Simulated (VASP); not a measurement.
# Li2Se (Fm-3m) in VASP: single point with HSE06

Aim: the single point of Li2Se with HSE06.

All numbers are computed with VASP 6.6.1; they aren't measurements. Logs are shortened: lines on timing, memory, paths and dates and some standing lists are left out, and cuts for length are marked.

## (1) The cell of the first run

It takes space group Fm-3m (No. 225, cubic). Conventional cell: a = 6.006 Å, b = 6.006 Å, c = 6.006 Å, α = 90.00°, β = 90.00°, γ = 90.00°. Within 3.4 Å of Li (site symmetry -43m) lie 4 Se at 2.60 Å and 6 Li at 3.00 Å. Within 3.4 Å of Se (site symmetry m-3m) lie 8 Li at 2.60 Å.

## (2) Single point, HSE06

POSCAR reads:

```
Li2Se
1.0
    0.0000000000      3.0030606900      3.0030606900
    3.0030606900      0.0000000000      3.0030606900
    3.0030606900      3.0030606900      0.0000000000
Li Se
2 1
Direct
    0.7500000000      0.7500000000      0.7500000000
    0.2500000000      0.2500000000      0.2500000000
    0.0000000000      0.0000000000      0.0000000000
```

INCAR.step1 reads:

```
SYSTEM = Li2Se
ALGO = Normal
EDIFF = 1E-5
ENCUT = 520
GGA = PE
ISIF = 2
ISMEAR = 0
LASPH = .True.
LREAL = .False.
LUSENCCL = .False.
LWAVE = .True.
NBANDS = 13
NELM = 80
PREC = Accurate
SIGMA = 0.01
```

INCAR.step2 reads:

```
SYSTEM = Li2Se
ALGO = Normal
EDIFF = 1E-7
ENCUT = 520
GGA = PE
HFSCREEN = 0.2079
ISIF = 2
ISMEAR = 0
ISTART = 1
LASPH = .True.
LCHARG = .True.
LELF = .True.
LHFCALC = .True.
LREAL = .False.
LUSENCCL = .False.
LVHAR = .True.
LWAVE = .False.
NBANDS = 13
NELM = 80
PREC = Accurate
PRECFOCK = Normal
SIGMA = 0.01
```

KPOINTS reads:

```
k-points
0
Gamma
  2 2 2
  0 0 0
```

Potentials or basis: VASP PAW PBE potentials, release 64 (Li_sv, Se).

On the command line:

```console
$ cat potpaw_PBE.64/Li_sv/POTCAR potpaw_PBE.64/Se/POTCAR > POTCAR
$ cp INCAR.step1 INCAR
$ mpirun -np 1 vasp_std > vasp.out
$ cp INCAR.step2 INCAR
$ mpirun -np 1 vasp_std > vasp.out
```

OUTCAR:

```text
SYSTEM = Li2Se
   EDIFF = 1E-7
   ENCUT = 520
   GGA = PE
   HFSCREEN = 0.2079
   ISIF = 2
   ISMEAR = 0
   ISTART = 1
   LASPH = .True.
   LHFCALC = .True.
   LREAL = .False.
   NELM = 80
   PREC = Accurate
   PRECFOCK = Normal

 ion  position               nearest neighbor table
   1  0.750  0.750  0.750-   3 2.60   3 2.60   3 2.60   3 2.60
   2  0.250  0.250  0.250-   3 2.60   3 2.60   3 2.60   3 2.60
   3  0.000  0.000  0.000-   1 2.60   1 2.60   1 2.60   1 2.60   2 2.60   2 2.60   2 2.60   2 2.60

  LATTYP: Found a face centered cubic cell.
 ALAT       =     6.0061213800

  Lattice vectors:

 A1 = (   0.0000000000,   3.0030606900,   3.0030606900)
 A2 = (   3.0030606900,   0.0000000000,   3.0030606900)
 A3 = (   3.0030606900,   3.0030606900,   0.0000000000)

Analysis of symmetry for initial positions (statically):
=====================================================================
 Subroutine PRICEL returns:
 Original cell was already a primitive cell.

 Routine SETGRP: Setting up the symmetry group for a
 face centered cubic supercell.

 Subroutine GETGRP returns: Found 48 space group operations
 (whereof 48 operations were pure point group operations)
 out of a pool of 48 trial point group operations.

The static configuration has the point symmetry O_h .

Analysis of symmetry for dynamics (positions and initial velocities):
=====================================================================
 Subroutine PRICEL returns:
 Original cell was already a primitive cell.

 Routine SETGRP: Setting up the symmetry group for a
 face centered cubic supercell.

 Subroutine GETGRP returns: Found 48 space group operations
 (whereof 48 operations were pure point group operations)
 out of a pool of 48 trial point group operations.

The dynamic configuration has the point symmetry O_h .

 Subroutine INISYM returns: Found 48 space group operations
 (whereof 48 operations are pure point group operations),
 and found     1 'primitive' translations

----------------------------------------------------------------------------------------

                                     Primitive cell

  volume of cell :      54.1654

  direct lattice vectors                    reciprocal lattice vectors
     0.000000000  3.003060690  3.003060690    -0.166496802  0.166496802  0.166496802
     3.003060690  0.000000000  3.003060690     0.166496802 -0.166496802  0.166496802
     3.003060690  3.003060690  0.000000000     0.166496802  0.166496802 -0.166496802

  length of vectors
     4.246969156  4.246969156  4.246969156     0.288380920  0.288380920  0.288380920

  position of ions in fractional coordinates (direct lattice)
     0.750000000  0.750000000  0.750000000
     0.250000000  0.250000000  0.250000000
     0.000000000  0.000000000  0.000000000

  ion indices of the primitive-cell ions
   primitive index   ion index
                 1           1
                 2           2
                 3           3

----------------------------------------------------------------------------------------

 KPOINTS: k-points

Automatic generation of k-mesh.
 Grid dimensions read from file:
 generate k-points for:    2    2    2

 Generating k-lattice:

  Cartesian coordinates                     Fractional coordinates (reciprocal lattice)
    -0.083248401  0.083248401  0.083248401     0.500000000  0.000000000  0.000000000
     0.083248401 -0.083248401  0.083248401     0.000000000  0.500000000  0.000000000
     0.083248401  0.083248401 -0.083248401     0.000000000  0.000000000  0.500000000

  Length of vectors
     0.144190460  0.144190460  0.144190460

  Shift w.r.t. Gamma in fractional coordinates (k-lattice)
     0.000000000  0.000000000  0.000000000

 Subroutine IBZKPT returns following result:
 ===========================================

 Found      3 irreducible k-points:

 Following reciprocal coordinates:
            Coordinates               Weight
  0.000000  0.000000  0.000000      1.000000
  0.500000  0.000000  0.000000      4.000000
  0.500000  0.500000  0.000000      3.000000
   k-points           NKPTS =      3   k-points in BZ     NKDIM =      8   number of bands    NBANDS=     13
   number of dos      NEDOS =    301   number of ions     NIONS =      3
   total plane-waves  NPLWV =  32768
   dimension x,y,z NGX =    32 NGY =   32 NGZ =   32
   dimension x,y,z NGXF=    64 NGYF=   64 NGZF=   64
   ions per type =               2   1
   NGX,Y,Z   is equivalent  to a cutoff of  12.53, 12.53, 12.53 a.u.
   NGXF,Y,Z  is equivalent  to a cutoff of  25.05, 25.05, 25.05 a.u.
 SYSTEM =  Li2Se
   PREC   = accura    normal or accurate (medium, high low for compatibility)
   ISTART =      1    job   : 0-new  1-cont  2-samecut
   ICHARG =      0    charge: 1-file 2-atom 10-const
   ISPIN  =      1    spin polarized calculation?
   LNONCOLLINEAR =      F non collinear calculations
   LSORBIT =      F    spin-orbit coupling
   LASPH  =      T    aspherical Exc in radial PAW
   ENCUT  =  520.0 eV  38.22 Ry    6.18 a.u.   7.90  7.90  7.90*2*pi/ulx,y,z
   NELM   =     80;   NELMIN=  2; NELMDL=  0     # of ELM steps
   EDIFF  = 0.1E-06   stopping-criterion for ELM
   LREAL  =      F    real-space projection
   EDIFFG = 0.1E-05   stopping-criterion for IOM
   NSW    =      0    number of steps for IOM
   IBRION =     -1    ionic relax: 0-MD 1-quasi-New 2-CG
   NFREE  =      0    steps in history (QN), initial steepest desc. (CG)
   ISIF   =      2    stress and relaxation
   ISYM   =      3    0-nonsym 1-usesym 2-fastsym
   POTIM  = 0.5000    time-step for ionic-motion
   TEBEG  =    0.0;   TEEND  =   0.0 temperature during run
   PSTRESS=    0.0 pullay stress
   NELECT =      12.0000    total number of electrons
   NUPDOWN=      -1.0000    fix difference up-down
   EMIN   =  10.00;   EMAX   =-10.00  energy-range for DOS
   EFERMI =   0.00;   METHOD = LEGACY
   ISMEAR =     0;   SIGMA  =   0.01  broadening in eV -4-tet -1-fermi 0-gaus
   EFERMI_NEDOS =   21; number of points for ismear=-14 and -15
   IALGO  =     38    algorithm
   IMIX   =      1    mixing-type and parameters
     AMIX     =   0.40;   BMIX     =  1.00
     AMIX_MAG =   1.60;   BMIX_MAG =  1.00
  volume/ion in A,a.u.               =      18.06       121.84
  Fermi-wavevector in a.u.,A,eV,Ry     =   0.990591  1.871946 13.351002  0.981271
  Thomas-Fermi vector in A             =   2.122272
   LORBIT       =      0    0 simple, 1 ext, 2 COOP (PROOUT), +10 PAW based schemes
   GGA     = PE    functional components
   LHFCALC =     T    Hartree Fock is set to
   PRECFOCK=normal    Normal, Fast or Accurate (Low or Medium for compatibility)
   ENCUT4O =  -1.0   cutoff for four orbital integrals eV
   NKREDX  =     1    reduce k-point grid by
   NKREDY  =     1    reduce k-point grid by
   NKREDZ  =     1    reduce k-point grid by
   AEXX    =    0.2500 exact exchange contribution
   HFSCREEN=    0.2079 screening length (either q_TF or 0.3 A-1)
   HFSCREENC=   0.2079 screening length for correlation (either q_TF or 0.3 A-1)
   ENCUTFOCK=  -1.0 apply spherical cutoff to Coloumb kernel
   IVDW    =     0    specifies the selected vdW correction
   LEPSILON=     F    determine dielectric tensor
   LRPA    =     F    only Hartree local field effects (RPA)
 non-spin polarized calculation
 Gauss-broadening in eV      SIGMA  =   0.01
  energy-cutoff  :      520.00
  volume of cell :       54.17
 maximum number of plane-waves:      1459
 NGX is ok and might be reduce to    32
  NGX = 24; NGY = 24; NGZ = 24

 number of electron      12.0000012 magnetization

 Free energy of the ion-electron system (eV)
  ---------------------------------------------------
  ext. energy  EPLUGINS =         0.00000000
  ---------------------------------------------------
  free energy    TOTEN  =       -12.03050638 eV

  energy without entropy =      -12.03050638  energy(sigma->0) =      -12.03050638

 E-fermi :   0.6637     XC(G=0):  -6.8310

 val. band max:        0.4558244712   @ k =   0.0000   0.0000   0.0000
 cond. band min:       4.3608873933   @ k =   0.5000   0.5000   0.0000
 fundamental gap:      3.9050629221
 Fermi energy:         0.6636960327

 k-point     1 :       0.0000    0.0000    0.0000
  band No.  band energies     occupation
      1     -47.5369      2.00000
      2     -47.5122      2.00000
      3     -11.8452      2.00000
      4       0.4558      2.00000
      5       0.4558      2.00000
      6       0.4558      2.00000
      7       4.9338      0.00000
      8       7.1177      0.00000
      9       7.1177      0.00000
     10       7.1177      0.00000
     11      12.1974      0.00000
     12      12.1974      0.00000
     13      12.5448      0.00000

 k-point     2 :       0.5000    0.0000    0.0000
  band No.  band energies     occupation
      1     -47.5242      2.00000
      2     -47.5239      2.00000
      3     -11.4195      2.00000
      4      -2.6239      2.00000
      5      -0.1008      2.00000
      6      -0.1008      2.00000
      7       6.6598      0.00000
      8       7.4399      0.00000
      9       7.4399      0.00000
     10       9.5572      0.00000
     11      13.2501      0.00000
     12      13.2501      0.00000
     13      14.2918      0.00000

 k-point     3 :       0.5000    0.5000    0.0000
  band No.  band energies     occupation
      1     -47.5281      2.00000
      2     -47.5195      2.00000
      3     -11.2895      2.00000
      4      -1.9848      2.00000
      5      -1.0630      2.00000
      6      -1.0630      2.00000
      7       4.3609      0.00000
      8       7.6616      0.00000
      9      12.0937      0.00000
     10      12.0937      0.00000
     11      13.3056      0.00000
     12      13.5117      0.00000
     13      13.5117      0.00000

------------------------ aborting loop because EDIFF is reached ----------------------------------------

  FORCE on cell =-STRESS in cart. coord.  units (eV):
  Direction    XX          YY          ZZ          XY          YZ          ZX
  --------------------------------------------------------------------------------------
  -------------------------------------------------------------------------------------
  Total        0.5126149      0.5126149      0.5126149      0.0000000      0.0000000      0.0000000
  in kB       15.1628014     15.1628014     15.1628014      0.0000000      0.0000000      0.0000000
  external PRESSURE =      15.1628014 kB  Pullay stress =       0.0000000 kB

 VOLUME and BASIS-vectors are now :
 -----------------------------------------------------------------------------
  energy-cutoff  :      520.00
  volume of cell :       54.17
      direct lattice vectors                 reciprocal lattice vectors
     0.000000000  3.003060690  3.003060690    -0.166496802  0.166496802  0.166496802
     3.003060690  0.000000000  3.003060690     0.166496802 -0.166496802  0.166496802
     3.003060690  3.003060690  0.000000000     0.166496802  0.166496802 -0.166496802

 POSITION                                       TOTAL-FORCE (eV/Angst)
 -----------------------------------------------------------------------------------
      4.50459      4.50459      4.50459        -0.000000     -0.000000      0.000000
      1.50153      1.50153      1.50153        -0.000000      0.000000     -0.000000
      0.00000      0.00000      0.00000         0.000000      0.000000     -0.000000
 -----------------------------------------------------------------------------------
    total drift:                                0.000001     -0.000001      0.000001

  FREE ENERGIE OF THE ION-ELECTRON SYSTEM (eV)
  ---------------------------------------------------
  free  energy   TOTEN  =       -12.0305063806 eV

  energy  without entropy=      -12.0305063806  energy(sigma->0) =      -12.03050638
```

Wall time 27 s (1 × NVIDIA H100 80GB with 1 thread of AMD EPYC 7R13 (Zen 3), shared host); peak memory 1.2 GiB.

What came out:

```yaml
Free_energy: -12.0305 eV
Band_gap_on_the_k_mesh: 3.91 eV (least direct gap 4.48 eV)
```

Levels at points of the mesh, in eV from the valence-band top:
```csv
k point,band 3,band 4,band 5,band 6,band 7,band 8,band 9,band 10
"(0.00, 0.00, 0.00)",-12.30,0.00,0.00,0.00,4.48,6.66,6.66,6.66
"(0.50, 0.00, 0.00)",-11.88,-3.08,-0.56,-0.56,6.20,6.98,6.98,9.10
"(0.50, 0.50, 0.00)",-11.75,-2.44,-1.52,-1.52,3.91,7.21,11.64,11.64
```

Caveat: the k points lie up to 0.91 Å⁻¹ apart; the cutoff is under 1.25 times the usual one of these potentials, so pressure, stress and relaxed cells hold a basis-set (Pulay) error; the PAW data sets were made with another functional, which shifts forces and pressure a little.
